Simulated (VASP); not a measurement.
# Cu3Pt (Pm-3m) in VASP: notebook

Runs on Cu3Pt. Level: PBE+D3(BJ). Tasks: single point.

Everything below comes from runs of VASP 6.6.1. Logs are shortened: lines on timing, memory, paths and dates and some standing lists are left out, and cuts for length are marked.

**1. The crystal as given**

The structure is cubic, space group Pm-3m (No. 221). Conventional cell: a = 3.710 Å, b = 3.710 Å, c = 3.710 Å, α = 90.00°, β = 90.00°, γ = 90.00°. Cu (site symmetry 4/mmm) is surrounded by 8 Cu at 2.62 Å and 4 Pt at 2.62 Å. Pt (site symmetry m-3m) has 12 Cu at 2.62 Å as nearest neighbours.

**2. Single point, PBE+D3(BJ)**

INCAR

```
SYSTEM = Cu3Pt
PREC = Accurate ; ENCUT = 520
EDIFF = 1E-6 ; ISMEAR = -1
SIGMA = 0.15 ; LREAL = .False.
LASPH = .True. ; NELM = 100
ALGO = Fast ; ISIF = 2
LWAVE = .False. ; LCHARG = .True.
GGA = PE ; IVDW = 12
LELF = .True. ; LVHAR = .True.
NBANDS = 30
```

KPOINTS

```
Automatic mesh
0
Gamma
  7 7 7
  0 0 0
```

POSCAR

```
Cu3Pt
1.0
    3.7100000000      0.0000000000      0.0000000000
    0.0000000000      3.7100000000      0.0000000000
    0.0000000000      0.0000000000      3.7100000000
Cu Pt
3 1
Direct
    0.0000000000      0.5000000000      0.5000000000
    0.5000000000      0.0000000000      0.5000000000
    0.5000000000      0.5000000000      0.0000000000
    0.0000000000      0.0000000000      0.0000000000
```

Potentials or basis: VASP PAW PBE potentials, release 64 (Cu, Pt).

The run is started by

```console
$ cat potpaw_PBE.64/Cu/POTCAR potpaw_PBE.64/Pt/POTCAR > POTCAR
$ mpirun -np 1 vasp_std > vasp.out
```

OUTCAR:

```text
SYSTEM = Cu3Pt
   PREC = Accurate
   ENCUT = 520
   EDIFF = 1E-6
   ISMEAR = -1
   LREAL = .False.
   LASPH = .True.
   NELM = 100
   ISIF = 2
   GGA = PE
   IVDW = 12
 IVDW          = 12

 ion  position               nearest neighbor table
   1  0.000  0.500  0.500-   2 2.62   3 2.62   4 2.62   3 2.62   4 2.62   2 2.62   4 2.62   4 2.62
                             2 2.62   3 2.62   3 2.62   2 2.62
   2  0.500  0.000  0.500-   1 2.62   3 2.62   4 2.62   3 2.62   4 2.62   1 2.62   3 2.62   3 2.62
                             1 2.62   4 2.62   4 2.62   1 2.62
   3  0.500  0.500  0.000-   1 2.62   2 2.62   4 2.62   1 2.62   2 2.62   2 2.62   4 2.62   2 2.62
                             1 2.62   4 2.62   1 2.62   4 2.62
   4  0.000  0.000  0.000-   1 2.62   2 2.62   3 2.62   1 2.62   2 2.62   1 2.62   3 2.62   1 2.62
                             2 2.62   3 2.62   2 2.62   3 2.62

  LATTYP: Found a simple cubic cell.
 ALAT       =     3.7100000000

  Lattice vectors:

 A1 = (   3.7100000000,   0.0000000000,   0.0000000000)
 A2 = (   0.0000000000,   3.7100000000,   0.0000000000)
 A3 = (   0.0000000000,   0.0000000000,   3.7100000000)

Analysis of symmetry for initial positions (statically):
=====================================================================
 Subroutine PRICEL returns:
 Original cell was already a primitive cell.

 Routine SETGRP: Setting up the symmetry group for a
 simple cubic supercell.

 Subroutine GETGRP returns: Found 48 space group operations
 (whereof 48 operations were pure point group operations)
 out of a pool of 48 trial point group operations.

The static configuration has the point symmetry O_h .

Analysis of symmetry for dynamics (positions and initial velocities):
=====================================================================
 Subroutine PRICEL returns:
 Original cell was already a primitive cell.

 Routine SETGRP: Setting up the symmetry group for a
 simple cubic supercell.

 Subroutine GETGRP returns: Found 48 space group operations
 (whereof 48 operations were pure point group operations)
 out of a pool of 48 trial point group operations.

The dynamic configuration has the point symmetry O_h .

 Subroutine INISYM returns: Found 48 space group operations
 (whereof 48 operations are pure point group operations),
 and found     1 'primitive' translations

[... 93 lines left out ...]
   EDIFF  = 0.1E-05   stopping-criterion for ELM
   LREAL  =      F    real-space projection
   EDIFFG = 0.1E-04   stopping-criterion for IOM
   NSW    =      0    number of steps for IOM
   IBRION =     -1    ionic relax: 0-MD 1-quasi-New 2-CG
   NFREE  =      0    steps in history (QN), initial steepest desc. (CG)
   ISIF   =      2    stress and relaxation
   ISYM   =      2    0-nonsym 1-usesym 2-fastsym
   POTIM  = 0.5000    time-step for ionic-motion
   TEBEG  =    0.0;   TEEND  =   0.0 temperature during run
   PSTRESS=    0.0 pullay stress
   NELECT =      43.0000    total number of electrons
   NUPDOWN=      -1.0000    fix difference up-down
   EMIN   =  10.00;   EMAX   =-10.00  energy-range for DOS
   EFERMI =   0.00;   METHOD = LEGACY
   ISMEAR =    -1;   SIGMA  =   0.15  broadening in eV -4-tet -1-fermi 0-gaus
   EFERMI_NEDOS =   21; number of points for ismear=-14 and -15
   IALGO  =     68    algorithm
   IMIX   =      4    mixing-type and parameters
     AMIX     =   0.40;   BMIX     =  1.00
     AMIX_MAG =   1.60;   BMIX_MAG =  1.00
  volume/ion in A,a.u.               =      12.77        86.15
  Fermi-wavevector in a.u.,A,eV,Ry     =   1.545932  2.921388 32.516645  2.389906
  Thomas-Fermi vector in A             =   2.651240
   LORBIT       =      0    0 simple, 1 ext, 2 COOP (PROOUT), +10 PAW based schemes
   GGA     = PE    functional components
   LHFCALC =     F    Hartree Fock is set to
   AEXX    =    0.0000 exact exchange contribution
   IVDW    =    12    specifies the selected vdW correction
   LEPSILON=     F    determine dielectric tensor
   LRPA    =     F    only Hartree local field effects (RPA)
 non-spin polarized calculation
 RMM-DIIS sequential band-by-band and
  energy-cutoff  :      520.00
  volume of cell :       51.06
 maximum number of plane-waves:      1388
 NGX is ok and might be reduce to    28
   NGX = 13   NGY = 13   NGZ = 13

 number of electron      43.0000101 magnetization

 Free energy of the ion-electron system (eV)
  ---------------------------------------------------
  ext. energy  EPLUGINS =         0.00000000
  ---------------------------------------------------
  free energy    TOTEN  =       -17.88552069 eV

  energy without entropy =      -17.75404585  energy(sigma->0) =      -17.81978327

 E-fermi :   8.2424     XC(G=0): -12.8740

 val. band max:        8.2116156418   @ k =   0.4286   0.2857   0.2857
 cond. band min:       8.2550717688   @ k =   0.4286   0.4286   0.1429
 fundamental gap:      0.0434561270
 Fermi energy:         8.2423643339

 k-point     1 :       0.0000    0.0000    0.0000
  band No.  band energies     occupation
      1      -0.9873      2.00000
      2       2.7892      2.00000
      3       2.7892      2.00000
      4       3.6456      2.00000
      5       3.6456      2.00000
      6       3.6456      2.00000
[... 649 lines left out ...]
     29      26.2845      0.00000
     30      26.3497      0.00000

------------------------ aborting loop because EDIFF is reached ----------------------------------------

 Edisp (eV)   -2.48388

 E8    (eV) :    -1.0873

  FORCE on cell =-STRESS in cart. coord.  units (eV):
  Direction    XX          YY          ZZ          XY          YZ          ZX
  --------------------------------------------------------------------------------------
  -------------------------------------------------------------------------------------
  Total      -1.76092    -1.76092    -1.76092    -0.00000     0.00000    -0.00000
  in kB     -55.24942   -55.24942   -55.24942    -0.00000     0.00000    -0.00000
  external pressure =      -55.25 kB  Pullay stress =        0.00 kB

 VOLUME and BASIS-vectors are now :
 -----------------------------------------------------------------------------
  energy-cutoff  :      520.00
  volume of cell :       51.06
      direct lattice vectors                 reciprocal lattice vectors
     3.710000000  0.000000000  0.000000000     0.269541779  0.000000000  0.000000000
     0.000000000  3.710000000  0.000000000     0.000000000  0.269541779  0.000000000
     0.000000000  0.000000000  3.710000000     0.000000000  0.000000000  0.269541779

 POSITION                                       TOTAL-FORCE (eV/Angst)
 -----------------------------------------------------------------------------------
      0.00000      1.85500      1.85500         0.000000      0.000000      0.000000
      1.85500      0.00000      1.85500         0.000000      0.000000      0.000000
      1.85500      1.85500      0.00000         0.000000      0.000000      0.000000
      0.00000      0.00000      0.00000         0.000000      0.000000      0.000000
 -----------------------------------------------------------------------------------
    total drift:                                0.000000      0.000000      0.000000

  FREE ENERGIE OF THE ION-ELECTRON SYSTEM (eV)
  ---------------------------------------------------
  free  energy   TOTEN  =       -20.3693995409 eV

  energy  without entropy=      -20.2379246921  energy(sigma->0) =      -20.30366212
```

Run time: 21 s. Hardware: 1 thread of AMD EPYC 9R45 (Zen 5), shared host; peak memory 0.15 GiB.

Results:

* Free energy: -20.3694 eV
* Pressure: -5.5 GPa
* Band gap on the k mesh: none (metal or under the smearing width)
* Dispersion energy per atom: -0.621 eV

Caveat: pairwise dispersion overbinds metals, which lowers pressure and volume.

**3. Single point, PBE+D3(BJ)**

INCAR

```
SYSTEM = Cu3Pt
  ALGO = Normal
  EDIFF = 1E-6
  ENCUT = 520
  GGA = PE
  ISIF = 2
  ISMEAR = -1
  IVDW = 12
  LASPH = .TRUE.
  LCHARG = .FALSE.
  LREAL = .FALSE.
  LWAVE = .FALSE.
  NBANDS = 30
  NELM = 80
  PREC = Accurate
  SIGMA = 0.15
```

KPOINTS

```
k-points
0
G
  7 7 7
  0 0 0
```

POSCAR is that of step 2.

Potentials or basis: VASP PAW PBE potentials, release 64 (Cu, Pt).

The run is started by

```console
$ cat potpaw_PBE.64/Cu/POTCAR potpaw_PBE.64/Pt/POTCAR > POTCAR
$ mpirun -np 1 vasp_std > vasp.out
```

OUTCAR:

```text
SYSTEM = Cu3Pt
   EDIFF = 1E-6
   ENCUT = 520
   GGA = PE
   ISIF = 2
   ISMEAR = -1
   IVDW = 12
   LASPH = .TRUE.
   LREAL = .FALSE.
   NELM = 80
   PREC = Accurate
 IVDW          = 12

 ion  position               nearest neighbor table
   1  0.000  0.500  0.500-   2 2.62   3 2.62   4 2.62   3 2.62   4 2.62   2 2.62   4 2.62   4 2.62
                             2 2.62   3 2.62   3 2.62   2 2.62
   2  0.500  0.000  0.500-   1 2.62   3 2.62   4 2.62   3 2.62   4 2.62   1 2.62   3 2.62   3 2.62
                             1 2.62   4 2.62   4 2.62   1 2.62
   3  0.500  0.500  0.000-   1 2.62   2 2.62   4 2.62   1 2.62   2 2.62   2 2.62   4 2.62   2 2.62
                             1 2.62   4 2.62   1 2.62   4 2.62
   4  0.000  0.000  0.000-   1 2.62   2 2.62   3 2.62   1 2.62   2 2.62   1 2.62   3 2.62   1 2.62
                             2 2.62   3 2.62   2 2.62   3 2.62

  LATTYP: Found a simple cubic cell.
 ALAT       =     3.7100000000

  Lattice vectors:

 A1 = (   3.7100000000,   0.0000000000,   0.0000000000)
 A2 = (   0.0000000000,   3.7100000000,   0.0000000000)
 A3 = (   0.0000000000,   0.0000000000,   3.7100000000)

Analysis of symmetry for initial positions (statically):
=====================================================================
 Subroutine PRICEL returns:
 Original cell was already a primitive cell.

 Routine SETGRP: Setting up the symmetry group for a
 simple cubic supercell.

 Subroutine GETGRP returns: Found 48 space group operations
 (whereof 48 operations were pure point group operations)
 out of a pool of 48 trial point group operations.

The static configuration has the point symmetry O_h .

Analysis of symmetry for dynamics (positions and initial velocities):
=====================================================================
 Subroutine PRICEL returns:
 Original cell was already a primitive cell.

 Routine SETGRP: Setting up the symmetry group for a
 simple cubic supercell.

 Subroutine GETGRP returns: Found 48 space group operations
 (whereof 48 operations were pure point group operations)
 out of a pool of 48 trial point group operations.

The dynamic configuration has the point symmetry O_h .

 Subroutine INISYM returns: Found 48 space group operations
 (whereof 48 operations are pure point group operations),
 and found     1 'primitive' translations

----------------------------------------------------------------------------------------

                                     Primitive cell

  volume of cell :      51.0648

  direct lattice vectors                    reciprocal lattice vectors
     3.710000000  0.000000000  0.000000000     0.269541779  0.000000000  0.000000000
     0.000000000  3.710000000  0.000000000     0.000000000  0.269541779  0.000000000
     0.000000000  0.000000000  3.710000000     0.000000000  0.000000000  0.269541779

  length of vectors
     3.710000000  3.710000000  3.710000000     0.269541779  0.269541779  0.269541779

  position of ions in fractional coordinates (direct lattice)
     0.000000000  0.500000000  0.500000000
     0.500000000  0.000000000  0.500000000
     0.500000000  0.500000000  0.000000000
     0.000000000  0.000000000  0.000000000

  ion indices of the primitive-cell ions
[... 28 lines left out ...]
 ===========================================

 Found     20 irreducible k-points:

 Following reciprocal coordinates:
            Coordinates               Weight
  0.000000  0.000000  0.000000      1.000000
  0.142857  0.000000  0.000000      6.000000
  0.285714  0.000000  0.000000      6.000000
  0.428571  0.000000  0.000000      6.000000
  0.142857  0.142857  0.000000     12.000000
  0.285714  0.142857  0.000000     24.000000
[... 12 lines left out ...]
  0.428571  0.428571  0.285714     24.000000
  0.428571  0.428571  0.428571      8.000000
   k-points           NKPTS =     20   k-points in BZ     NKDIM =     20   number of bands    NBANDS=     30
   number of dos      NEDOS =    301   number of ions     NIONS =      4
   total plane-waves  NPLWV =  21952
   dimension x,y,z NGX =    28 NGY =   28 NGZ =   28
   dimension x,y,z NGXF=    56 NGYF=   56 NGZF=   56
   ions per type =               3   1
   NGX,Y,Z   is equivalent  to a cutoff of  12.55, 12.55, 12.55 a.u.
   NGXF,Y,Z  is equivalent  to a cutoff of  25.09, 25.09, 25.09 a.u.
 SYSTEM =  Cu3Pt
   PREC   = accura    normal or accurate (medium, high low for compatibility)
   ISTART =      0    job   : 0-new  1-cont  2-samecut
   ICHARG =      2    charge: 1-file 2-atom 10-const
   ISPIN  =      1    spin polarized calculation?
   LNONCOLLINEAR =      F non collinear calculations
   LSORBIT =      F    spin-orbit coupling
   LASPH  =      T    aspherical Exc in radial PAW
   ENCUT  =  520.0 eV  38.22 Ry    6.18 a.u.   6.90  6.90  6.90*2*pi/ulx,y,z
   NELM   =     80;   NELMIN=  2; NELMDL= -5     # of ELM steps
   EDIFF  = 0.1E-05   stopping-criterion for ELM
   LREAL  =      F    real-space projection
   EDIFFG = 0.1E-04   stopping-criterion for IOM
   NSW    =      0    number of steps for IOM
   IBRION =     -1    ionic relax: 0-MD 1-quasi-New 2-CG
   NFREE  =      0    steps in history (QN), initial steepest desc. (CG)
   ISIF   =      2    stress and relaxation
   ISYM   =      2    0-nonsym 1-usesym 2-fastsym
   POTIM  = 0.5000    time-step for ionic-motion
   TEBEG  =    0.0;   TEEND  =   0.0 temperature during run
   PSTRESS=    0.0 pullay stress
   NELECT =      43.0000    total number of electrons
   NUPDOWN=      -1.0000    fix difference up-down
   EMIN   =  10.00;   EMAX   =-10.00  energy-range for DOS
   EFERMI =   0.00;   METHOD = LEGACY
   ISMEAR =    -1;   SIGMA  =   0.15  broadening in eV -4-tet -1-fermi 0-gaus
   EFERMI_NEDOS =   21; number of points for ismear=-14 and -15
   IALGO  =     38    algorithm
   IMIX   =      4    mixing-type and parameters
     AMIX     =   0.40;   BMIX     =  1.00
     AMIX_MAG =   1.60;   BMIX_MAG =  1.00
  volume/ion in A,a.u.               =      12.77        86.15
  Fermi-wavevector in a.u.,A,eV,Ry     =   1.545932  2.921388 32.516645  2.389906
  Thomas-Fermi vector in A             =   2.651240
   LORBIT       =      0    0 simple, 1 ext, 2 COOP (PROOUT), +10 PAW based schemes
   GGA     = PE    functional components
   LHFCALC =     F    Hartree Fock is set to
   AEXX    =    0.0000 exact exchange contribution
   IVDW    =    12    specifies the selected vdW correction
   LEPSILON=     F    determine dielectric tensor
   LRPA    =     F    only Hartree local field effects (RPA)
 non-spin polarized calculation
  energy-cutoff  :      520.00
  volume of cell :       51.06
 maximum number of plane-waves:      1388
 NGX is ok and might be reduce to    28
   NGX = 13   NGY = 13   NGZ = 13

 number of electron      43.0000101 magnetization

 Free energy of the ion-electron system (eV)
  ---------------------------------------------------
  ext. energy  EPLUGINS =         0.00000000
  ---------------------------------------------------
  free energy    TOTEN  =       -17.88552022 eV

  energy without entropy =      -17.75410186  energy(sigma->0) =      -17.81981104

 E-fermi :   8.2417     XC(G=0): -12.8741

 val. band max:        8.2109564568   @ k =   0.4286   0.2857   0.2857
 cond. band min:       8.2543776049   @ k =   0.4286   0.4286   0.1429
 fundamental gap:      0.0434211480
 Fermi energy:         8.2416553492

 k-point     1 :       0.0000    0.0000    0.0000
  band No.  band energies     occupation
      1      -0.9873      2.00000
      2       2.7887      2.00000
      3       2.7887      2.00000
      4       3.6449      2.00000
      5       3.6449      2.00000
      6       3.6449      2.00000
[... 649 lines left out ...]
     29      26.2827      0.00000
     30      26.2840      0.00000

------------------------ aborting loop because EDIFF is reached ----------------------------------------

 Edisp (eV)   -2.48388

 E8    (eV) :    -1.0873

  FORCE on cell =-STRESS in cart. coord.  units (eV):
  Direction    XX          YY          ZZ          XY          YZ          ZX
  --------------------------------------------------------------------------------------
  -------------------------------------------------------------------------------------
  Total      -1.63537    -1.63537    -1.63537    -0.00000    -0.00000     0.00000
  in kB     -51.31025   -51.31025   -51.31025    -0.00000    -0.00000     0.00000
  external pressure =      -51.31 kB  Pullay stress =        0.00 kB

 VOLUME and BASIS-vectors are now :
 -----------------------------------------------------------------------------
  energy-cutoff  :      520.00
  volume of cell :       51.06
      direct lattice vectors                 reciprocal lattice vectors
     3.710000000  0.000000000  0.000000000     0.269541779  0.000000000  0.000000000
     0.000000000  3.710000000  0.000000000     0.000000000  0.269541779  0.000000000
     0.000000000  0.000000000  3.710000000     0.000000000  0.000000000  0.269541779

 POSITION                                       TOTAL-FORCE (eV/Angst)
 -----------------------------------------------------------------------------------
      0.00000      1.85500      1.85500         0.000000      0.000000      0.000000
      1.85500      0.00000      1.85500         0.000000      0.000000      0.000000
      1.85500      1.85500      0.00000         0.000000      0.000000      0.000000
      0.00000      0.00000      0.00000         0.000000      0.000000      0.000000
 -----------------------------------------------------------------------------------
    total drift:                                0.000000      0.000000      0.000000

  FREE ENERGIE OF THE ION-ELECTRON SYSTEM (eV)
  ---------------------------------------------------
  free  energy   TOTEN  =       -20.3693990621 eV

  energy  without entropy=      -20.2379807047  energy(sigma->0) =      -20.30368988
```

stdout:

```text
POSCAR found type information on POSCAR CuPt
 POSCAR found :  2 types and       4 ions
 scaLAPACK will be used
 LDA part: xc-table for (Slater+PW92), standard interpolation
 POSCAR, INCAR and KPOINTS ok, starting setup
 FFT: planning ... GRIDC
 FFT: planning ... GRID_SOFT
 FFT: planning ... GRID
 WAVECAR not read
 entering main loop
```

Wall time 19 s (1 thread of AMD EPYC 9R45 (Zen 5), shared host); peak memory 0.15 GiB.

What came out:

```yaml
Free_energy: -20.3694 eV
Pressure: -5.1 GPa
Band_gap_on_the_k_mesh: none (metal or under the smearing width)
Dispersion_energy_per_atom: -0.621 eV
```

Caveat: pairwise dispersion overbinds metals, which lowers pressure and volume.
